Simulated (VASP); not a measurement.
# TeRh (P6_3/mmc) in VASP: further runs

The runs below take TeRh through single point, with PBEsol.

All numbers are computed with VASP 6.6.1; they aren't measurements. Logs are shortened: lines on timing, memory, paths and dates and some standing lists are left out, and cuts for length are marked.

### 1 The cell of the first run

The structure is hexagonal, space group P6_3/mmc (No. 194). The conventional cell has a = 3.865 Å, b = 3.865 Å, c = 6.031 Å, α = 90.00°, β = 90.00°, γ = 120.00°. Te (site symmetry -6m2) has 6 Rh at 2.69 Å within 3.6 Å. Within 3.6 Å of Rh (site symmetry -3m) lie 6 Te at 2.69 Å and 2 Rh at 3.02 Å.

### 2 Single point, PBEsol

The input, INCAR:

```
SYSTEM = TeRh
ALGO = Normal
EDIFF = 1E-7
ENCUT = 520
GGA = PS
ISIF = 2
ISMEAR = 0
LASPH = .True.
LCHARG = .True.
LELF = .True.
LREAL = .False.
LVHAR = .True.
LWAVE = .False.
NBANDS = 29
NELM = 100
PREC = Accurate
SIGMA = 0.15
```

The input, KPOINTS:

```
k-points
0
Gamma
  18 18 10
  0 0 0
```

The input, POSCAR:

```
TeRh
1.0
    3.8652293606      0.0000000000      0.0000000000
   -1.9326146803      3.3473868177      0.0000000000
    0.0000000000      0.0000000000      6.0313086601
Te Rh
2 2
Direct
    0.3333333333      0.6666666667      0.2500000000
    0.6666666667      0.3333333333      0.7500000000
    0.0000000000      0.0000000000      0.0000000000
    0.0000000000      0.0000000000      0.5000000000
```

Potentials or basis: VASP PAW PBE potentials, release 64 (Te, Rh_pv).

Command:

```sh
> cat potpaw_PBE.64/Te/POTCAR potpaw_PBE.64/Rh_pv/POTCAR > POTCAR
> mpirun -np 1 vasp_std > vasp.out
```

OUTCAR:

```text
SYSTEM = TeRh
   EDIFF = 1E-7
   ENCUT = 520
   GGA = PS
   ISIF = 2
   ISMEAR = 0
   LASPH = .True.
   LREAL = .False.
   NELM = 100
   PREC = Accurate

 ion  position               nearest neighbor table
   1  0.333  0.667  0.250-   3 2.69   4 2.69   3 2.69   4 2.69   3 2.69   4 2.69
   2  0.667  0.333  0.750-   3 2.69   4 2.69   3 2.69   4 2.69   3 2.69   4 2.69
   3  0.000  0.000  0.000-   1 2.69   2 2.69   1 2.69   2 2.69   2 2.69   1 2.69   4 3.02   4 3.02

   4  0.000  0.000  0.500-   1 2.69   2 2.69   1 2.69   2 2.69   2 2.69   1 2.69   3 3.02   3 3.02

  LATTYP: Found a hexagonal cell.
 ALAT       =     3.8652293606
 C/A-ratio  =     1.5604012330

  Lattice vectors:

 A1 = (   3.8652293606,   0.0000000000,   0.0000000000)
 A2 = (  -1.9326146803,   3.3473868177,   0.0000000000)
 A3 = (   0.0000000000,   0.0000000000,   6.0313086601)

Analysis of symmetry for initial positions (statically):
=====================================================================
 Subroutine PRICEL returns:
 Original cell was already a primitive cell.

 Routine SETGRP: Setting up the symmetry group for a
 hexagonal supercell.

 Subroutine GETGRP returns: Found 24 space group operations
 (whereof 12 operations were pure point group operations)
 out of a pool of 24 trial point group operations.

The static configuration has the point symmetry D_3d.
 The point group associated with its full space group is D_6h.

Analysis of symmetry for dynamics (positions and initial velocities):
=====================================================================
 Subroutine PRICEL returns:
 Original cell was already a primitive cell.

 Routine SETGRP: Setting up the symmetry group for a
 hexagonal supercell.

 Subroutine GETGRP returns: Found 24 space group operations
 (whereof 12 operations were pure point group operations)
 out of a pool of 24 trial point group operations.

The dynamic configuration has the point symmetry D_3d.
 The point group associated with its full space group is D_6h.

 Subroutine INISYM returns: Found 24 space group operations
 (whereof 12 operations are pure point group operations),
 and found     1 'primitive' translations

----------------------------------------------------------------------------------------

                                     Primitive cell

  volume of cell :      78.0356

  direct lattice vectors                    reciprocal lattice vectors
     3.865229361  0.000000000  0.000000000     0.258716859  0.149370248  0.000000000
    -1.932614680  3.347386818  0.000000000     0.000000000  0.298740497  0.000000000
     0.000000000  0.000000000  6.031308660     0.000000000  0.000000000  0.165801496

  length of vectors
     3.865229361  3.865229361  6.031308660     0.298740497  0.298740497  0.165801496

  position of ions in fractional coordinates (direct lattice)
     0.333333333  0.666666667  0.250000000
     0.666666667  0.333333333  0.750000000
     0.000000000  0.000000000  0.000000000
     0.000000000  0.000000000  0.500000000

  ion indices of the primitive-cell ions
   primitive index   ion index
                 1           1
                 2           2
                 3           3
                 4           4

----------------------------------------------------------------------------------------

 KPOINTS: k-points

Automatic generation of k-mesh.
 Grid dimensions read from file:
 generate k-points for:   18   18   10

 Generating k-lattice:

  Cartesian coordinates                     Fractional coordinates (reciprocal lattice)
     0.014373159  0.008298347  0.000000000     0.055555556  0.000000000  0.000000000
     0.000000000  0.016596694  0.000000000     0.000000000  0.055555556  0.000000000
     0.000000000  0.000000000  0.016580150     0.000000000  0.000000000  0.100000000

  Length of vectors
     0.016596694  0.016596694  0.016580150

  Shift w.r.t. Gamma in fractional coordinates (k-lattice)
     0.000000000  0.000000000  0.000000000

 Subroutine IBZKPT returns following result:
 ===========================================

 Found    222 irreducible k-points:

 Following reciprocal coordinates:
            Coordinates               Weight
  0.000000  0.000000  0.000000      1.000000
  0.055556  0.000000  0.000000      6.000000
  0.111111  0.000000  0.000000      6.000000
  0.166667  0.000000  0.000000      6.000000
  0.222222 -0.000000  0.000000      6.000000
  0.277778  0.000000  0.000000      6.000000
[... 16 lines left out ...]
  0.333333  0.111111  0.000000     12.000000
  0.388889  0.111111  0.000000     12.000000
 [... further k-points ...]
   k-points           NKPTS =    222   k-points in BZ     NKDIM =    222   number of bands    NBANDS=     29
   number of dos      NEDOS =    301   number of ions     NIONS =      4
   total plane-waves  NPLWV =  43200
   dimension x,y,z NGX =    30 NGY =   30 NGZ =   48
   dimension x,y,z NGXF=    60 NGYF=   60 NGZF=   96
   ions per type =               2   2
   NGX,Y,Z   is equivalent  to a cutoff of  12.90, 12.90, 13.23 a.u.
   NGXF,Y,Z  is equivalent  to a cutoff of  25.81, 25.81, 26.46 a.u.
 SYSTEM =  TeRh
   PREC   = accura    normal or accurate (medium, high low for compatibility)
   ISTART =      0    job   : 0-new  1-cont  2-samecut
   ICHARG =      2    charge: 1-file 2-atom 10-const
   ISPIN  =      1    spin polarized calculation?
   LNONCOLLINEAR =      F non collinear calculations
   LSORBIT =      F    spin-orbit coupling
   LASPH  =      T    aspherical Exc in radial PAW
   ENCUT  =  520.0 eV  38.22 Ry    6.18 a.u.   7.19  7.19 11.21*2*pi/ulx,y,z
   NELM   =    100;   NELMIN=  2; NELMDL= -5     # of ELM steps
   EDIFF  = 0.1E-06   stopping-criterion for ELM
   LREAL  =      F    real-space projection
   EDIFFG = 0.1E-05   stopping-criterion for IOM
   NSW    =      0    number of steps for IOM
   IBRION =     -1    ionic relax: 0-MD 1-quasi-New 2-CG
   NFREE  =      0    steps in history (QN), initial steepest desc. (CG)
   ISIF   =      2    stress and relaxation
   ISYM   =      2    0-nonsym 1-usesym 2-fastsym
   POTIM  = 0.5000    time-step for ionic-motion
   TEBEG  =    0.0;   TEEND  =   0.0 temperature during run
   PSTRESS=    0.0 pullay stress
   NELECT =      42.0000    total number of electrons
   NUPDOWN=      -1.0000    fix difference up-down
   EMIN   =  10.00;   EMAX   =-10.00  energy-range for DOS
   EFERMI =   0.00;   METHOD = LEGACY
   ISMEAR =     0;   SIGMA  =   0.15  broadening in eV -4-tet -1-fermi 0-gaus
   EFERMI_NEDOS =   21; number of points for ismear=-14 and -15
   IALGO  =     38    algorithm
   IMIX   =      4    mixing-type and parameters
     AMIX     =   0.40;   BMIX     =  1.00
     AMIX_MAG =   1.60;   BMIX_MAG =  1.00
  volume/ion in A,a.u.               =      19.51       131.65
  Fermi-wavevector in a.u.,A,eV,Ry     =   1.331661  2.516474 24.127498  1.773321
  Thomas-Fermi vector in A             =   2.460655
   LORBIT       =      0    0 simple, 1 ext, 2 COOP (PROOUT), +10 PAW based schemes
   GGA     = PS    functional components
   LHFCALC =     F    Hartree Fock is set to
   AEXX    =    0.0000 exact exchange contribution
   IVDW    =     0    specifies the selected vdW correction
   LEPSILON=     F    determine dielectric tensor
   LRPA    =     F    only Hartree local field effects (RPA)
 non-spin polarized calculation
 Gauss-broadening in eV      SIGMA  =   0.15
  energy-cutoff  :      520.00
  volume of cell :       78.04
 maximum number of plane-waves:      2130
 NGX is ok and might be reduce to    30
   NGX = 15   NGY = 15   NGZ = 23

 number of electron      41.9999986 magnetization

 Free energy of the ion-electron system (eV)
  ---------------------------------------------------
  ext. energy  EPLUGINS =         0.00000000
  ---------------------------------------------------
  free energy    TOTEN  =       -24.47681872 eV

  energy without entropy =      -24.44792894  energy(sigma->0) =      -24.46237383

 E-fermi :  10.4262     XC(G=0): -11.8410

 val. band max:       10.4217367167   @ k =   0.3889   0.0000   0.0000
 cond. band min:      10.4290206237   @ k =   0.2778   0.2778   0.2000
 fundamental gap:      0.0072839070
 Fermi energy:        10.4261884089

 k-point     1 :       0.0000    0.0000    0.0000
  band No.  band energies     occupation
      1     -35.9323      2.00000
      2     -35.8037      2.00000
      3     -35.7766      2.00000
      4     -35.7766      2.00000
      5     -35.7639      2.00000
      6     -35.7639      2.00000
[... 21 lines left out ...]
     28      16.2130      0.00000
     29      19.2628      0.00000

 k-point     2 :       0.0556    0.0000    0.0000
  band No.  band energies     occupation
      1     -35.9322      2.00000
      2     -35.8036      2.00000
      3     -35.7769      2.00000
      4     -35.7767      2.00000
      5     -35.7642      2.00000
      6     -35.7639      2.00000
[... 21 lines left out ...]
     28      16.4376      0.00000
     29      19.0064      0.00000

 k-point     3 :       0.1111    0.0000    0.0000
  band No.  band energies     occupation
      1     -35.9319      2.00000
      2     -35.8035      2.00000
      3     -35.7780      2.00000
      4     -35.7769      2.00000
      5     -35.7651      2.00000
      6     -35.7641      2.00000
[... 21 lines left out ...]
     28      17.0023      0.00000
     29      18.1316      0.00000

 k-point     4 :       0.1667    0.0000    0.0000
  band No.  band energies     occupation
      1     -35.9315      2.00000
      2     -35.8032      2.00000
      3     -35.7797      2.00000
      4     -35.7774      2.00000
      5     -35.7665      2.00000
      6     -35.7644      2.00000
[... 597 lines left out ...]
     28      17.0705      0.00000
     29      18.3582      0.00000

 k-point    23 :       0.3333    0.1111    0.0000
  band No.  band energies     occupation
      1     -35.9294      2.00000
      2     -35.8021      2.00000
      3     -35.7874      2.00000
      4     -35.7803      2.00000
      5     -35.7728      2.00000
      6     -35.7663      2.00000
[... 21 lines left out ...]
     28      17.2146      0.00000
     29      19.0530      0.00000

 k-point    24 :       0.3889    0.1111    0.0000
  band No.  band energies     occupation
      1     -35.9291      2.00000
      2     -35.8020      2.00000
      3     -35.7884      2.00000
      4     -35.7807      2.00000
      5     -35.7735      2.00000
      6     -35.7666      2.00000
[... 21 lines left out ...]
     28      17.4552      0.00000
     29      19.1709      0.00000

 [... further k-points ...]

------------------------ aborting loop because EDIFF is reached ----------------------------------------

  FORCE on cell =-STRESS in cart. coord.  units (eV):
  Direction    XX          YY          ZZ          XY          YZ          ZX
  --------------------------------------------------------------------------------------
  -------------------------------------------------------------------------------------
  Total        1.2535722      1.2535722     -2.8779454     -0.0000000      0.0000000      0.0000000
  in kB       25.7375506     25.7375506    -59.0881525     -0.0000000      0.0000000      0.0000000
  external PRESSURE =      -2.5376838 kB  Pullay stress =       0.0000000 kB

 VOLUME and BASIS-vectors are now :
 -----------------------------------------------------------------------------
  energy-cutoff  :      520.00
  volume of cell :       78.04
      direct lattice vectors                 reciprocal lattice vectors
     3.865229361  0.000000000  0.000000000     0.258716859  0.149370248  0.000000000
    -1.932614680  3.347386818  0.000000000     0.000000000  0.298740497  0.000000000
     0.000000000  0.000000000  6.031308660     0.000000000  0.000000000  0.165801496

 POSITION                                       TOTAL-FORCE (eV/Angst)
 -----------------------------------------------------------------------------------
     -0.00000      2.23159      1.50783        -0.000000     -0.000000      0.000000
      1.93261      1.11580      4.52348         0.000000      0.000000      0.000000
      0.00000      0.00000      0.00000        -0.000000      0.000000      0.000000
      0.00000      0.00000      3.01565        -0.000000      0.000000      0.000000
 -----------------------------------------------------------------------------------
    total drift:                                0.000000     -0.000000      0.000000

  FREE ENERGIE OF THE ION-ELECTRON SYSTEM (eV)
  ---------------------------------------------------
  free  energy   TOTEN  =       -24.4768187189 eV

  energy  without entropy=      -24.4479289416  energy(sigma->0) =      -24.46237383
```

Wall time 12 min (1 thread of Intel Xeon Platinum 8488C (Sapphire Rapids), shared host); peak memory 0.53 GiB.

Results:

* Free energy: -24.4768 eV
* Pressure: -0.3 GPa
* Band gap on the k mesh: zero (bands 21 and 22 overlap by 2.72 eV)

Caveat: the stress differs along the axes, from -6 to 3 GPa; the PAW data sets were made with another functional, which shifts forces and pressure a little; spin-orbit coupling is left out, which moves the levels of the heavy elements.

### 3 Single point, PBEsol

The input, INCAR:

```
ALGO = Normal
EDIFF = 1E-6
ENCUT = 520
GGA = PS
ISIF = 2
ISMEAR = 0
LASPH = T
LCHARG = F
LREAL = F
LWAVE = F
NBANDS = 29
NELM = 80
PREC = Accurate
SIGMA = 0.15
```

The input, KPOINTS:

```
k-points
0
Gamma
  18 18 10
```

The input, POSCAR:

```
TeRh
1.0
    4.0446637296      0.0000000000      0.0000000000
   -2.0223318648      3.5027815396      0.0000000000
    0.0000000000      0.0000000000      5.5080421272
Te Rh
2 2
Direct
    0.3333333333      0.6666666667      0.2500000000
    0.6666666667      0.3333333333      0.7500000000
    0.0000000000      0.0000000000      0.0000000000
    0.0000000000      0.0000000000      0.5000000000
```

Potentials or basis: VASP PAW PBE potentials, release 64 (Te, Rh_pv).

Command:

```sh
> cat potpaw_PBE.64/Te/POTCAR potpaw_PBE.64/Rh_pv/POTCAR > POTCAR
> mpirun -np 1 vasp_std > vasp.out
```

Wall time 9.1 min (1 thread of Intel Xeon Platinum 8488C (Sapphire Rapids), shared host); peak memory 0.51 GiB.

The run converged. Its results:

```
Free energy            : -24.6484 eV
Pressure               : 0.0 GPa
Band gap on the k mesh : zero (bands 21 and 22 overlap by 2.80 eV)
```

Stress tensor (GPa, compression positive):
```
-1.18  0.00  0.00
 0.00 -1.18  0.00
 0.00  0.00  2.37
```

Levels at points of the mesh, in eV from the Fermi level:
```tsv
k point	band 18	band 19	band 20	band 21	band 22	band 23	band 24	band 25
(0.00, 0.00, 0.00)	-1.14	-1.10	-1.10	0.56	1.21	2.25	2.98	2.98
(0.50, 0.00, 0.00)	-2.00	-1.46	-1.26	-1.10	-0.43	2.12	3.26	4.20
(0.00, 0.00, 0.50)	-2.52	-1.38	-1.38	1.70	1.70	1.70	1.70	4.96
(0.50, 0.00, 0.50)	-2.03	-1.91	-1.91	0.22	0.22	1.44	1.44	3.81
```

Caveat: the PAW data sets were made with another functional, which shifts forces and pressure a little; spin-orbit coupling is left out, which moves the levels of the heavy elements.

### 4 Single point, PBEsol

The input, INCAR:

```
PREC = Accurate
ENCUT = 520
EDIFF = 1E-6
ISMEAR = 0
SIGMA = 0.15
LREAL = F
LASPH = T
NELM = 100
ALGO = Normal
ISIF = 2
LWAVE = F
LCHARG = F
GGA = PS
NBANDS = 29
```

The input, KPOINTS:

```
Automatic mesh
0
Gamma
  18 18 10
```

The input, POSCAR:

```
TeRh
1.0
    3.9256333259      0.0000000000      0.0000000000
   -1.9628166629      3.3996981862      0.0000000000
    0.0000000000      0.0000000000      5.8471283965
Te Rh
2 2
Direct
    0.3333333333      0.6666666667      0.2500000000
    0.6666666667      0.3333333333      0.7500000000
    0.0000000000      0.0000000000      0.0000000000
    0.0000000000      0.0000000000      0.5000000000
```

Command:

```sh
> cat potpaw_PBE.64/Te/POTCAR potpaw_PBE.64/Rh_pv/POTCAR > POTCAR
> mpirun -np 1 vasp_std > vasp.out
```

It took 8.8 min on 1 thread of Intel Xeon Platinum 8488C (Sapphire Rapids), shared host; peak memory 0.53 GiB.

The run converged. Its results:

| Item | Value |
| --- | --- |
| Free energy | -24.5910 eV |
| Pressure | -0.3 GPa |
| Band gap on the k mesh | zero (bands 21 and 22 overlap by 2.76 eV) |

Stress tensor (GPa, compression positive):
```
 1.82  0.00  0.00
 0.00  1.82  0.00
 0.00  0.00 -4.46
```

Levels at points of the mesh, in eV from the Fermi level:
```tsv
k point	band 17	band 18	band 19	band 20	band 21	band 22	band 23	band 24	band 25	band 26
(0.00, 0.00, 0.00)	-1.54	-1.54	-0.86	-0.86	0.17	0.53	2.73	3.18	3.18	4.64
(0.50, 0.00, 0.00)	-2.09	-2.07	-1.93	-1.43	-1.28	-0.20	1.78	3.29	3.99	4.95
(0.00, 0.00, 0.50)	-2.52	-2.52	-1.40	-1.40	1.71	1.71	1.71	1.71	4.90	4.90
(0.50, 0.00, 0.50)	-1.93	-1.93	-1.74	-1.74	0.30	0.30	1.54	1.54	3.33	3.33
```

Caveat: the stress differs along the axes, from -4 to 2 GPa; the PAW data sets were made with another functional, which shifts forces and pressure a little; spin-orbit coupling is left out, which moves the levels of the heavy elements.

### 5 The runs side by side

| cell | gap on the mesh (eV) | pressure (GPa) |
| --- | --- | --- |
| a = 3.865, b = 3.865, c = 6.031 Å, angles 90.0, 90.0, 120.0°, 4 atoms | none | -0.3 |
| a = 4.045, b = 4.045, c = 5.508 Å, angles 90.0, 90.0, 120.0°, 4 atoms | none | 0.0 |
| a = 3.926, b = 3.926, c = 5.847 Å, angles 90.0, 90.0, 120.0°, 4 atoms | none | -0.3 |

Alike in all rows: task single point; level PBEsol; potentials or basis VASP PAW PBE potentials, release 64 (Te, Rh_pv); no spin polarisation; k mesh 18 × 18 × 10; cutoff (eV) 520; smearing gaussian 0.15 eV.

Caveats: the PAW data sets were made with another functional, which shifts forces and pressure a little; spin-orbit coupling is left out, which moves the levels of the heavy elements; the stress differs along the axes, from -6 to 3 GPa (at least some runs); the stress differs along the axes, from -4 to 2 GPa (at least some runs).

Total energies depend on the potentials used, so only differences within one code and one set of settings carry meaning.

The gap in the log of VASP goes by the Fermi energy; the results here count the filled bands.